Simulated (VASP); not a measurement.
# BaWO4 (I4_1/a) in VASP: single point with LDA

Aim: the single point of BaWO4 with LDA.

All numbers are computed with VASP 6.6.1; they aren't measurements. Logs are shortened: lines on timing, memory, paths and dates and some standing lists are left out, and cuts for length are marked.

### 1 The cell of the first run

It takes space group I4_1/a (No. 88, tetragonal). The conventional cell has a = 5.667 Å, b = 5.667 Å, c = 12.739 Å, α = 90.00°, β = 90.00°, γ = 90.00°. Within 3.6 Å of Ba (site symmetry -4) lie 8 O at 2.75 to 2.81 Å. Within 2.4 Å of W (site symmetry -4) lie 4 O at 1.79 Å. O (site symmetry 1) has 1 W at 1.79 Å within 2.4 Å.

### 2 Single point, LDA

Contents of INCAR:

```
SYSTEM = BaWO4
PREC = Accurate ; ENCUT = 520
EDIFF = 1E-6 ; ISMEAR = 0
SIGMA = 0.01 ; LREAL = .False.
LASPH = .True. ; NELM = 100
ALGO = Normal ; ISIF = 2
LWAVE = .False. ; LCHARG = .True.
GGA = CA ; LELF = .True.
LVHAR = .True. ; NBANDS = 60
```

Contents of KPOINTS:

```
regular mesh
0
Gamma
  6 6 6
  0 0 0
```

Contents of POSCAR:

```
BaWO4
1.0
   -2.8333660000      2.8333660000      6.3692670000
    2.8333660000     -2.8333660000      6.3692670000
    2.8333660000      2.8333660000     -6.3692670000
Ba W O
2 2 8
Direct
    0.2500000000      0.7500000000      0.5000000000
    0.5000000000      0.5000000000      0.0000000000
    0.7500000000      0.2500000000      0.5000000000
    0.0000000000      0.0000000000      0.0000000000
    0.1531487339      0.0449630695      0.3547226867
    0.6902403828      0.7984260472      0.6452773133
    0.0597596172      0.4515739528      0.8547226867
    0.5484260472      0.4031487339      0.6081856644
    0.2015739528      0.8468512661      0.8918143356
    0.9550369305      0.3097596172      0.1081856644
    0.7949630695      0.9402403828      0.3918143356
    0.5968512661      0.2050369305      0.1452773133
```

Potentials or basis: VASP PAW LDA potentials, release 64 (Ba_sv, W_sv, O).

The run is started by

```bash
> cat potpaw_LDA.64/Ba_sv/POTCAR potpaw_LDA.64/W_sv/POTCAR potpaw_LDA.64/O/POTCAR > POTCAR
> mpirun -np 1 vasp_std > vasp.out
```

OUTCAR:

```text
SYSTEM = BaWO4
   PREC = Accurate
   ENCUT = 520
   EDIFF = 1E-6
   ISMEAR = 0
   LREAL = .False.
   LASPH = .True.
   NELM = 100
   ISIF = 2
   GGA = CA

 ion  position               nearest neighbor table
   1  0.250  0.750  0.500-   5 2.75  10 2.75   6 2.75   9 2.75   7 2.81  11 2.81  12 2.81   8 2.81
                             3 4.01   3 4.01   3 4.01   3 4.01   2 4.26   2 4.26   2 4.26   2 4.26
   2  0.500  0.500  0.000-  12 2.75  11 2.75   7 2.75   8 2.75   6 2.81  10 2.81   5 2.81   9 2.81
                             4 4.01   4 4.01   4 4.01   4 4.01   1 4.26   1 4.26   1 4.26   1 4.26
   3  0.750  0.250  0.500-   8 1.79   7 1.79  11 1.79  12 1.79   1 4.01   1 4.01   1 4.01   1 4.01

   4  0.000  0.000  0.000-   9 1.79   6 1.79   5 1.79  10 1.79   2 4.01   2 4.01   2 4.01   2 4.01

   5  0.153  0.045  0.355-   4 1.79   1 2.75   2 2.81
   6  0.690  0.798  0.645-   4 1.79   1 2.75   2 2.81
   7  0.060  0.452  0.855-   3 1.79   2 2.75   1 2.81
   8  0.548  0.403  0.608-   3 1.79   2 2.75   1 2.81
   9  0.202  0.847  0.892-   4 1.79   1 2.75   2 2.81
  10  0.955  0.310  0.108-   4 1.79   1 2.75   2 2.81
  11  0.795  0.940  0.392-   3 1.79   2 2.75   1 2.81
  12  0.597  0.205  0.145-   3 1.79   2 2.75   1 2.81

  LATTYP: Found a body centered tetragonal cell.
 ALAT       =     5.6667320000
 C/A-ratio  =     2.2479506707

  Lattice vectors:

 A1 = (  -2.8333660000,   2.8333660000,   6.3692670000)
 A2 = (   2.8333660000,  -2.8333660000,   6.3692670000)
 A3 = (   2.8333660000,   2.8333660000,  -6.3692670000)

Analysis of symmetry for initial positions (statically):
=====================================================================
 Subroutine PRICEL returns:
 Original cell was already a primitive cell.

 Routine SETGRP: Setting up the symmetry group for a
 body centered tetragonal supercell.

 Subroutine GETGRP returns: Found  8 space group operations
 (whereof  4 operations were pure point group operations)
 out of a pool of 16 trial point group operations.

The static configuration has the point symmetry S_4 .
 The point group associated with its full space group is C_4h.

Analysis of symmetry for dynamics (positions and initial velocities):
=====================================================================
 Subroutine PRICEL returns:
 Original cell was already a primitive cell.

 Routine SETGRP: Setting up the symmetry group for a
 body centered tetragonal supercell.

 Subroutine GETGRP returns: Found  8 space group operations
 (whereof  4 operations were pure point group operations)
 out of a pool of 16 trial point group operations.

The dynamic configuration has the point symmetry S_4 .
 The point group associated with its full space group is C_4h.

 Subroutine INISYM returns: Found  8 space group operations
 (whereof  4 operations are pure point group operations),
 and found     1 'primitive' translations

----------------------------------------------------------------------------------------

                                     Primitive cell

  volume of cell :     204.5290

  direct lattice vectors                    reciprocal lattice vectors
    -2.833366000  2.833366000  6.369267000     0.000000000  0.176468554  0.078501969
     2.833366000 -2.833366000  6.369267000     0.176468554  0.000000000  0.078501969
     2.833366000  2.833366000 -6.369267000     0.176468554  0.176468554  0.000000000

  length of vectors
     7.524857998  7.524857998  7.524857998     0.193141683  0.193141683  0.249564222

  position of ions in fractional coordinates (direct lattice)
     0.250000000  0.750000000  0.500000000
     0.500000000  0.500000000  0.000000000
     0.750000000  0.250000000  0.500000000
     0.000000000  0.000000000  0.000000000
     0.153148734  0.044963069  0.354722687
     0.690240383  0.798426047  0.645277313
     0.059759617  0.451573953  0.854722687
     0.548426047  0.403148734  0.608185664
     0.201573953  0.846851266  0.891814336
     0.955036931  0.309759617  0.108185664
     0.794963069  0.940240383  0.391814336
     0.596851266  0.205036931  0.145277313

  ion indices of the primitive-cell ions
   primitive index   ion index
                 1           1
                 2           2
                 3           3
                 4           4
                 5           5
                 6           6
                 7           7
                 8           8
                 9           9
                10          10
                11          11
                12          12

----------------------------------------------------------------------------------------

 KPOINTS: regular mesh

Automatic generation of k-mesh.
 Grid dimensions read from file:
 generate k-points for:    6    6    6

 Generating k-lattice:

  Cartesian coordinates                     Fractional coordinates (reciprocal lattice)
     0.000000000  0.029411426  0.013083661     0.166666667  0.000000000  0.000000000
     0.029411426  0.000000000  0.013083661     0.000000000  0.166666667  0.000000000
     0.029411426  0.029411426  0.000000000     0.000000000  0.000000000  0.166666667

  Length of vectors
     0.032190280  0.032190280  0.041594037

  Shift w.r.t. Gamma in fractional coordinates (k-lattice)
     0.000000000  0.000000000  0.000000000

 Subroutine IBZKPT returns following result:
 ===========================================

 Found     36 irreducible k-points:

 Following reciprocal coordinates:
            Coordinates               Weight
  0.000000  0.000000  0.000000      1.000000
  0.166667  0.000000  0.000000      8.000000
  0.333333 -0.000000  0.000000      8.000000
  0.500000 -0.000000  0.000000      4.000000
  0.166667  0.166667  0.000000      8.000000
  0.333333  0.166667  0.000000      8.000000
[... 16 lines left out ...]
  0.333333 -0.333333  0.166667      4.000000
 -0.166667  0.333333  0.166667      8.000000
 [... further k-points ...]
   k-points           NKPTS =     36   k-points in BZ     NKDIM =     36   number of bands    NBANDS=     60
   number of dos      NEDOS =    301   number of ions     NIONS =     12
   total plane-waves  NPLWV = 175616
   dimension x,y,z NGX =    56 NGY =   56 NGZ =   56
   dimension x,y,z NGXF=   112 NGYF=  112 NGZF=  112
   ions per type =               2   2   8
   NGX,Y,Z   is equivalent  to a cutoff of  12.37, 12.37, 12.37 a.u.
   NGXF,Y,Z  is equivalent  to a cutoff of  24.74, 24.74, 24.74 a.u.
 SYSTEM =  BaWO4
   PREC   = accura    normal or accurate (medium, high low for compatibility)
   ISTART =      0    job   : 0-new  1-cont  2-samecut
   ICHARG =      2    charge: 1-file 2-atom 10-const
   ISPIN  =      1    spin polarized calculation?
   LNONCOLLINEAR =      F non collinear calculations
   LSORBIT =      F    spin-orbit coupling
   LASPH  =      T    aspherical Exc in radial PAW
   ENCUT  =  520.0 eV  38.22 Ry    6.18 a.u.  13.99 13.99 13.99*2*pi/ulx,y,z
   NELM   =    100;   NELMIN=  2; NELMDL= -5     # of ELM steps
   EDIFF  = 0.1E-05   stopping-criterion for ELM
   LREAL  =      F    real-space projection
   EDIFFG = 0.1E-04   stopping-criterion for IOM
   NSW    =      0    number of steps for IOM
   IBRION =     -1    ionic relax: 0-MD 1-quasi-New 2-CG
   NFREE  =      0    steps in history (QN), initial steepest desc. (CG)
   ISIF   =      2    stress and relaxation
   ISYM   =      2    0-nonsym 1-usesym 2-fastsym
   POTIM  = 0.5000    time-step for ionic-motion
   TEBEG  =    0.0;   TEEND  =   0.0 temperature during run
   PSTRESS=    0.0 pullay stress
   NELECT =      96.0000    total number of electrons
   NUPDOWN=      -1.0000    fix difference up-down
   EMIN   =  10.00;   EMAX   =-10.00  energy-range for DOS
   EFERMI =   0.00;   METHOD = LEGACY
   ISMEAR =     0;   SIGMA  =   0.01  broadening in eV -4-tet -1-fermi 0-gaus
   EFERMI_NEDOS =   21; number of points for ismear=-14 and -15
   IALGO  =     38    algorithm
   IMIX   =      4    mixing-type and parameters
     AMIX     =   0.40;   BMIX     =  1.00
     AMIX_MAG =   1.60;   BMIX_MAG =  1.00
  volume/ion in A,a.u.               =      17.04       115.02
  Fermi-wavevector in a.u.,A,eV,Ry     =   1.272273  2.404247 22.023459  1.618679
  Thomas-Fermi vector in A             =   2.405160
   LORBIT       =      0    0 simple, 1 ext, 2 COOP (PROOUT), +10 PAW based schemes
   GGA     = CA    functional components
   LHFCALC =     F    Hartree Fock is set to
   AEXX    =    0.0000 exact exchange contribution
   IVDW    =     0    specifies the selected vdW correction
   LEPSILON=     F    determine dielectric tensor
   LRPA    =     F    only Hartree local field effects (RPA)
 non-spin polarized calculation
 Gauss-broadening in eV      SIGMA  =   0.01
  energy-cutoff  :      520.00
  volume of cell :      204.53
 maximum number of plane-waves:      5532
   NGX = 27   NGY = 27   NGZ = 27

 number of electron      96.0000010 magnetization

 Free energy of the ion-electron system (eV)
  ---------------------------------------------------
  ext. energy  EPLUGINS =         0.00000000
  ---------------------------------------------------
  free energy    TOTEN  =      -109.58146827 eV

  energy without entropy =     -109.58146827  energy(sigma->0) =     -109.58146827

 E-fermi :   0.4108     XC(G=0): -10.0783

 val. band max:        0.2977790627   @ k =   0.0000   0.0000   0.0000
 cond. band min:       4.9262141211   @ k =   0.5000   0.5000   0.5000
 fundamental gap:      4.6284350584
 Fermi energy:         0.4107631729

 k-point     1 :       0.0000    0.0000    0.0000
  band No.  band energies     occupation
      1     -72.4206      2.00000
      2     -72.4204      2.00000
      3     -37.1247      2.00000
      4     -37.1247      2.00000
      5     -37.1231      2.00000
      6     -37.1231      2.00000
[... 1501 lines left out ...]
     59       7.3894      0.00000
     60       7.5427      0.00000

 [... further k-points ...]

------------------------ aborting loop because EDIFF is reached ----------------------------------------

  FORCE on cell =-STRESS in cart. coord.  units (eV):
  Direction    XX          YY          ZZ          XY          YZ          ZX
  --------------------------------------------------------------------------------------
  -------------------------------------------------------------------------------------
  Total       -3.9731836     -3.9731836     -3.9953200     -0.0000000     -0.0000000      0.0000000
  in kB      -31.1239290    -31.1239290    -31.2973342     -0.0000001     -0.0000000      0.0000000
  external PRESSURE =     -31.1817307 kB  Pullay stress =       0.0000000 kB

 VOLUME and BASIS-vectors are now :
 -----------------------------------------------------------------------------
  energy-cutoff  :      520.00
  volume of cell :      204.53
      direct lattice vectors                 reciprocal lattice vectors
    -2.833366000  2.833366000  6.369267000     0.000000000  0.176468554  0.078501969
     2.833366000 -2.833366000  6.369267000     0.176468554  0.000000000  0.078501969
     2.833366000  2.833366000 -6.369267000     0.176468554  0.176468554  0.000000000

 POSITION                                       TOTAL-FORCE (eV/Angst)
 -----------------------------------------------------------------------------------
      2.83337      0.00000      3.18463        -0.000000      0.000000      0.000000
      0.00000      0.00000      6.36927        -0.000000      0.000000      0.000000
      0.00000      2.83337      3.18463        -0.000000      0.000000      0.000000
      0.00000      0.00000      0.00000        -0.000000     -0.000000      0.000000
      0.69853      1.31159     -0.99750         0.082691      0.126560     -0.109931
      2.13484      1.52178      5.37177        -0.082691     -0.126560     -0.109931
      3.53190      1.31159     -2.18714         0.082691      0.126560      0.109931
      1.31159      2.13484      2.18714         0.126560     -0.082691     -0.109931
      4.35514      0.69853      0.99750        -0.126560      0.082691      0.109931
     -1.52178      2.13484      7.36676         0.126560     -0.082691      0.109931
      1.52178      0.69853      8.55640        -0.126560      0.082691     -0.109931
     -0.69853      1.52178      4.18213        -0.082691     -0.126560      0.109931
 -----------------------------------------------------------------------------------
    total drift:                               -0.000000     -0.000000      0.000000

  FREE ENERGIE OF THE ION-ELECTRON SYSTEM (eV)
  ---------------------------------------------------
  free  energy   TOTEN  =      -109.5814682655 eV

  energy  without entropy=     -109.5814682655  energy(sigma->0) =     -109.58146827
```

Wall time 11 min (1 thread of Intel Xeon Platinum 8488C (Sapphire Rapids), shared host); peak memory 0.55 GiB.

Results:

- Free energy: -109.5815 eV
- Pressure: -3.1 GPa
- Largest force: 0.187 eV/Å
- Band gap on the k mesh: 4.63 eV (least direct gap 4.66 eV)

Forces in eV/Å, atoms in the order of the input:
```
Ba   0.000  0.000  0.000
Ba   0.000  0.000  0.000
W    0.000  0.000  0.000
W    0.000  0.000  0.000
O    0.083  0.127 -0.110
O   -0.083 -0.127 -0.110
O    0.083  0.127  0.110
O    0.127 -0.083 -0.110
O   -0.127  0.083  0.110
O    0.127 -0.083  0.110
O   -0.127  0.083 -0.110
O   -0.083 -0.127  0.110
```

Caveat: the cell stands under tension; spin-orbit coupling is left out, which moves the levels of the heavy elements. A k mesh can miss the band edges.
